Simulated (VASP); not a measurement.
# Sr3Ag (Pm-3m) in VASP: a series of runs

Sr3Ag is run at these levels: PBEsol; tasks: single point, relaxation of cell and atoms.

Everything below comes from runs of VASP 6.6.1. Logs are shortened: lines on timing, memory, paths and dates and some standing lists are left out, and cuts for length are marked.

### Step 1. The cell of the first run

Symmetry: Pm-3m, No. 221, cubic system. The conventional cell has a = 5.351 Å, b = 5.351 Å, c = 5.351 Å, α = 90.00°, β = 90.00°, γ = 90.00°. Within 5.0 Å of Sr (site symmetry 4/mmm) lie 8 Sr at 3.78 Å and 4 Ag at 3.78 Å. Ag (site symmetry m-3m) has 12 Sr at 3.78 Å within 5.0 Å.

### Step 2. Single point, PBEsol

INCAR reads:

```
SYSTEM = Sr3Ag
  PREC = Accurate
  ENCUT = 520
  EDIFF = 1E-7
  ISMEAR = 1
  SIGMA = 0.1
  LREAL = .False.
  LASPH = .True.
  NELM = 80
  ALGO = Normal
  ISIF = 2
  LWAVE = .False.
  LCHARG = .False.
  GGA = PS
  NBANDS = 28
```

KPOINTS reads:

```
regular mesh
0
Gamma
  4 4 4
  0 0 0
```

POSCAR reads:

```
Sr3Ag
1.0
    5.3513211844      0.0000000000      0.0000000000
    0.0000000000      5.3513211844      0.0000000000
    0.0000000000      0.0000000000      5.3513211844
Sr Ag
3 1
Direct
    0.0000000000      0.5000000000      0.5000000000
    0.5000000000      0.0000000000      0.5000000000
    0.5000000000      0.5000000000      0.0000000000
    0.0000000000      0.0000000000      0.0000000000
```

Potentials or basis: VASP PAW PBE potentials, release 64 (Sr_sv, Ag).

Launch:

```console
> cat potpaw_PBE.64/Sr_sv/POTCAR potpaw_PBE.64/Ag/POTCAR > POTCAR
> mpirun -np 1 vasp_std > vasp.out
```

OUTCAR:

```text
SYSTEM = Sr3Ag
   PREC = Accurate
   ENCUT = 520
   EDIFF = 1E-7
   ISMEAR = 1
   LREAL = .False.
   LASPH = .True.
   NELM = 80
   ISIF = 2
   GGA = PS

 ion  position               nearest neighbor table
   1  0.000  0.500  0.500-   2 3.78   3 3.78   4 3.78   3 3.78   4 3.78   2 3.78   4 3.78   4 3.78
                             2 3.78   3 3.78   3 3.78   2 3.78
   2  0.500  0.000  0.500-   1 3.78   3 3.78   4 3.78   3 3.78   4 3.78   1 3.78   3 3.78   3 3.78
                             1 3.78   4 3.78   4 3.78   1 3.78
   3  0.500  0.500  0.000-   1 3.78   2 3.78   4 3.78   1 3.78   2 3.78   2 3.78   4 3.78   2 3.78
                             1 3.78   4 3.78   1 3.78   4 3.78
   4  0.000  0.000  0.000-   1 3.78   2 3.78   3 3.78   1 3.78   2 3.78   1 3.78   3 3.78   1 3.78
                             2 3.78   3 3.78   2 3.78   3 3.78

  LATTYP: Found a simple cubic cell.
 ALAT       =     5.3513211844

  Lattice vectors:

 A1 = (   5.3513211844,   0.0000000000,   0.0000000000)
 A2 = (   0.0000000000,   5.3513211844,   0.0000000000)
 A3 = (   0.0000000000,   0.0000000000,   5.3513211844)

Analysis of symmetry for initial positions (statically):
=====================================================================
 Subroutine PRICEL returns:
 Original cell was already a primitive cell.

 Routine SETGRP: Setting up the symmetry group for a
 simple cubic supercell.

 Subroutine GETGRP returns: Found 48 space group operations
 (whereof 48 operations were pure point group operations)
 out of a pool of 48 trial point group operations.

The static configuration has the point symmetry O_h .

Analysis of symmetry for dynamics (positions and initial velocities):
=====================================================================
 Subroutine PRICEL returns:
 Original cell was already a primitive cell.

 Routine SETGRP: Setting up the symmetry group for a
 simple cubic supercell.

 Subroutine GETGRP returns: Found 48 space group operations
 (whereof 48 operations were pure point group operations)
 out of a pool of 48 trial point group operations.

The dynamic configuration has the point symmetry O_h .

 Subroutine INISYM returns: Found 48 space group operations
 (whereof 48 operations are pure point group operations),
 and found     1 'primitive' translations

----------------------------------------------------------------------------------------

                                     Primitive cell

  volume of cell :     153.2438

  direct lattice vectors                    reciprocal lattice vectors
     5.351321184  0.000000000  0.000000000     0.186869740  0.000000000  0.000000000
     0.000000000  5.351321184  0.000000000     0.000000000  0.186869740  0.000000000
     0.000000000  0.000000000  5.351321184     0.000000000  0.000000000  0.186869740

  length of vectors
     5.351321184  5.351321184  5.351321184     0.186869740  0.186869740  0.186869740

  position of ions in fractional coordinates (direct lattice)
     0.000000000  0.500000000  0.500000000
     0.500000000  0.000000000  0.500000000
     0.500000000  0.500000000  0.000000000
     0.000000000  0.000000000  0.000000000

  ion indices of the primitive-cell ions
   primitive index   ion index
                 1           1
                 2           2
                 3           3
                 4           4

----------------------------------------------------------------------------------------

 KPOINTS: regular mesh

Automatic generation of k-mesh.
 Grid dimensions read from file:
 generate k-points for:    4    4    4

 Generating k-lattice:

  Cartesian coordinates                     Fractional coordinates (reciprocal lattice)
     0.046717435  0.000000000  0.000000000     0.250000000  0.000000000  0.000000000
     0.000000000  0.046717435  0.000000000     0.000000000  0.250000000  0.000000000
     0.000000000  0.000000000  0.046717435     0.000000000  0.000000000  0.250000000

  Length of vectors
     0.046717435  0.046717435  0.046717435

  Shift w.r.t. Gamma in fractional coordinates (k-lattice)
     0.000000000  0.000000000  0.000000000

 Subroutine IBZKPT returns following result:
 ===========================================

 Found     10 irreducible k-points:

 Following reciprocal coordinates:
            Coordinates               Weight
  0.000000  0.000000  0.000000      1.000000
  0.250000  0.000000  0.000000      6.000000
  0.500000  0.000000  0.000000      3.000000
  0.250000  0.250000  0.000000     12.000000
  0.500000  0.250000  0.000000     12.000000
  0.500000  0.500000  0.000000      3.000000
  0.250000  0.250000  0.250000      8.000000
  0.500000  0.250000  0.250000     12.000000
  0.500000  0.500000  0.250000      6.000000
  0.500000  0.500000  0.500000      1.000000
   k-points           NKPTS =     10   k-points in BZ     NKDIM =     10   number of bands    NBANDS=     28
   number of dos      NEDOS =    301   number of ions     NIONS =      4
   total plane-waves  NPLWV =  64000
   dimension x,y,z NGX =    40 NGY =   40 NGZ =   40
   dimension x,y,z NGXF=    80 NGYF=   80 NGZF=   80
   ions per type =               3   1
   NGX,Y,Z   is equivalent  to a cutoff of  12.43, 12.43, 12.43 a.u.
   NGXF,Y,Z  is equivalent  to a cutoff of  24.85, 24.85, 24.85 a.u.
 SYSTEM =  Sr3Ag
   PREC   = accura    normal or accurate (medium, high low for compatibility)
   ISTART =      0    job   : 0-new  1-cont  2-samecut
   ICHARG =      2    charge: 1-file 2-atom 10-const
   ISPIN  =      1    spin polarized calculation?
   LNONCOLLINEAR =      F non collinear calculations
   LSORBIT =      F    spin-orbit coupling
   LASPH  =      T    aspherical Exc in radial PAW
   ENCUT  =  520.0 eV  38.22 Ry    6.18 a.u.   9.95  9.95  9.95*2*pi/ulx,y,z
   NELM   =     80;   NELMIN=  2; NELMDL= -5     # of ELM steps
   EDIFF  = 0.1E-06   stopping-criterion for ELM
   LREAL  =      F    real-space projection
   EDIFFG = 0.1E-05   stopping-criterion for IOM
   NSW    =      0    number of steps for IOM
   IBRION =     -1    ionic relax: 0-MD 1-quasi-New 2-CG
   NFREE  =      0    steps in history (QN), initial steepest desc. (CG)
   ISIF   =      2    stress and relaxation
   ISYM   =      2    0-nonsym 1-usesym 2-fastsym
   POTIM  = 0.5000    time-step for ionic-motion
   TEBEG  =    0.0;   TEEND  =   0.0 temperature during run
   PSTRESS=    0.0 pullay stress
   NELECT =      41.0000    total number of electrons
   NUPDOWN=      -1.0000    fix difference up-down
   EMIN   =  10.00;   EMAX   =-10.00  energy-range for DOS
   EFERMI =   0.00;   METHOD = LEGACY
   ISMEAR =     1;   SIGMA  =   0.10  broadening in eV -4-tet -1-fermi 0-gaus
   EFERMI_NEDOS =   21; number of points for ismear=-14 and -15
   IALGO  =     38    algorithm
   IMIX   =      4    mixing-type and parameters
     AMIX     =   0.40;   BMIX     =  1.00
     AMIX_MAG =   1.60;   BMIX_MAG =  1.00
  volume/ion in A,a.u.               =      38.31       258.54
  Fermi-wavevector in a.u.,A,eV,Ry     =   1.054893  1.993459 15.140554  1.112799
  Thomas-Fermi vector in A             =   2.190071
   LORBIT       =      0    0 simple, 1 ext, 2 COOP (PROOUT), +10 PAW based schemes
   GGA     = PS    functional components
   LHFCALC =     F    Hartree Fock is set to
   AEXX    =    0.0000 exact exchange contribution
   IVDW    =     0    specifies the selected vdW correction
   LEPSILON=     F    determine dielectric tensor
   LRPA    =     F    only Hartree local field effects (RPA)
 non-spin polarized calculation
 Methfessel and Paxton  Order N= 1 SIGMA  =   0.10
  energy-cutoff  :      520.00
  volume of cell :      153.24
 maximum number of plane-waves:      4224
 NGX is ok and might be reduce to    40
   NGX = 19   NGY = 19   NGZ = 19

 number of electron      40.9999988 magnetization

 Free energy of the ion-electron system (eV)
  ---------------------------------------------------
  ext. energy  EPLUGINS =         0.00000000
  ---------------------------------------------------
  free energy    TOTEN  =        -8.63071069 eV

  energy without entropy =       -8.62792213  energy(sigma->0) =       -8.62978117

 E-fermi :   2.7605     XC(G=0):  -8.5705

 val. band max:        2.5257369692   @ k =   0.5000   0.2500   0.0000
 cond. band min:       2.8050247643   @ k =   0.2500   0.2500   0.0000
 fundamental gap:      0.2792877951
 Fermi energy:         2.7605467483

 k-point     1 :       0.0000    0.0000    0.0000
  band No.  band energies     occupation
      1     -33.4909      2.00000
      2     -33.4215      2.00000
      3     -33.4215      2.00000
      4     -15.7196      2.00000
      5     -15.7196      2.00000
      6     -15.7196      2.00000
[... 20 lines left out ...]
     27       4.3980     -0.00000
     28       6.7702      0.00000

 k-point     2 :       0.2500    0.0000    0.0000
  band No.  band energies     occupation
      1     -33.4820      2.00000
      2     -33.4304      2.00000
      3     -33.4215      2.00000
      4     -15.6866      2.00000
      5     -15.6866      2.00000
      6     -15.6658      2.00000
[... 20 lines left out ...]
     27       4.7764      0.00000
     28       6.3367      0.00000

 k-point     3 :       0.5000    0.0000    0.0000
  band No.  band energies     occupation
      1     -33.4677      2.00000
      2     -33.4446      2.00000
      3     -33.4214      2.00000
      4     -15.6424      2.00000
      5     -15.6424      2.00000
      6     -15.5263      2.00000
[... 20 lines left out ...]
     27       5.0879      0.00000
     28       5.2952      0.00000

 k-point     4 :       0.2500    0.2500    0.0000
  band No.  band energies     occupation
      1     -33.4742      2.00000
      2     -33.4330      2.00000
      3     -33.4265      2.00000
      4     -15.7117      2.00000
      5     -15.6511      2.00000
      6     -15.5836      2.00000
[... 144 lines left out ...]
     27       4.8452      0.00000
     28       6.0354      0.00000

 k-point     9 :       0.5000    0.5000    0.2500
  band No.  band energies     occupation
      1     -33.4443      2.00000
      2     -33.4443      2.00000
      3     -33.4443      2.00000
      4     -15.8227      2.00000
      5     -15.6659      2.00000
      6     -15.6103      2.00000
[... 20 lines left out ...]
     27       5.0922      0.00000
     28       5.5910      0.00000

 k-point    10 :       0.5000    0.5000    0.5000
  band No.  band energies     occupation
      1     -33.4442      2.00000
      2     -33.4442      2.00000
      3     -33.4442      2.00000
      4     -15.8917      2.00000
      5     -15.6646      2.00000
      6     -15.6646      2.00000
[... 20 lines left out ...]
     27       5.2611      0.00000
     28       5.2611      0.00000

------------------------ aborting loop because EDIFF is reached ----------------------------------------

  FORCE on cell =-STRESS in cart. coord.  units (eV):
  Direction    XX          YY          ZZ          XY          YZ          ZX
  --------------------------------------------------------------------------------------
  -------------------------------------------------------------------------------------
  Total        0.0220150      0.0220150      0.0220150      0.0000000     -0.0000000      0.0000000
  in kB        0.2301685      0.2301685      0.2301685      0.0000000     -0.0000000      0.0000000
  external PRESSURE =       0.2301685 kB  Pullay stress =       0.0000000 kB

 VOLUME and BASIS-vectors are now :
 -----------------------------------------------------------------------------
  energy-cutoff  :      520.00
  volume of cell :      153.24
      direct lattice vectors                 reciprocal lattice vectors
     5.351321184  0.000000000  0.000000000     0.186869740  0.000000000  0.000000000
     0.000000000  5.351321184  0.000000000     0.000000000  0.186869740  0.000000000
     0.000000000  0.000000000  5.351321184     0.000000000  0.000000000  0.186869740

 POSITION                                       TOTAL-FORCE (eV/Angst)
 -----------------------------------------------------------------------------------
      0.00000      2.67566      2.67566         0.000000      0.000000      0.000000
      2.67566      0.00000      2.67566         0.000000      0.000000      0.000000
      2.67566      2.67566      0.00000         0.000000      0.000000      0.000000
      0.00000      0.00000      0.00000         0.000000      0.000000      0.000000
 -----------------------------------------------------------------------------------
    total drift:                                0.000000     -0.000000     -0.000000

  FREE ENERGIE OF THE ION-ELECTRON SYSTEM (eV)
  ---------------------------------------------------
  free  energy   TOTEN  =        -8.6307106898 eV

  energy  without entropy=       -8.6279221276  energy(sigma->0) =       -8.62978117
```

Run time: 22 s. Hardware: 1 thread of Intel Xeon 6975P-C (Granite Rapids), shared host; peak memory 0.25 GiB.

Results:

* Free energy: -8.6307 eV
* Pressure: 0.0 GPa
* Band gap on the k mesh: zero (an odd number of electrons rules out a gap without spin polarisation)

Caveat: the PAW data sets were made with another functional, which shifts forces and pressure a little.

(Part 1 of 2 ends here.)
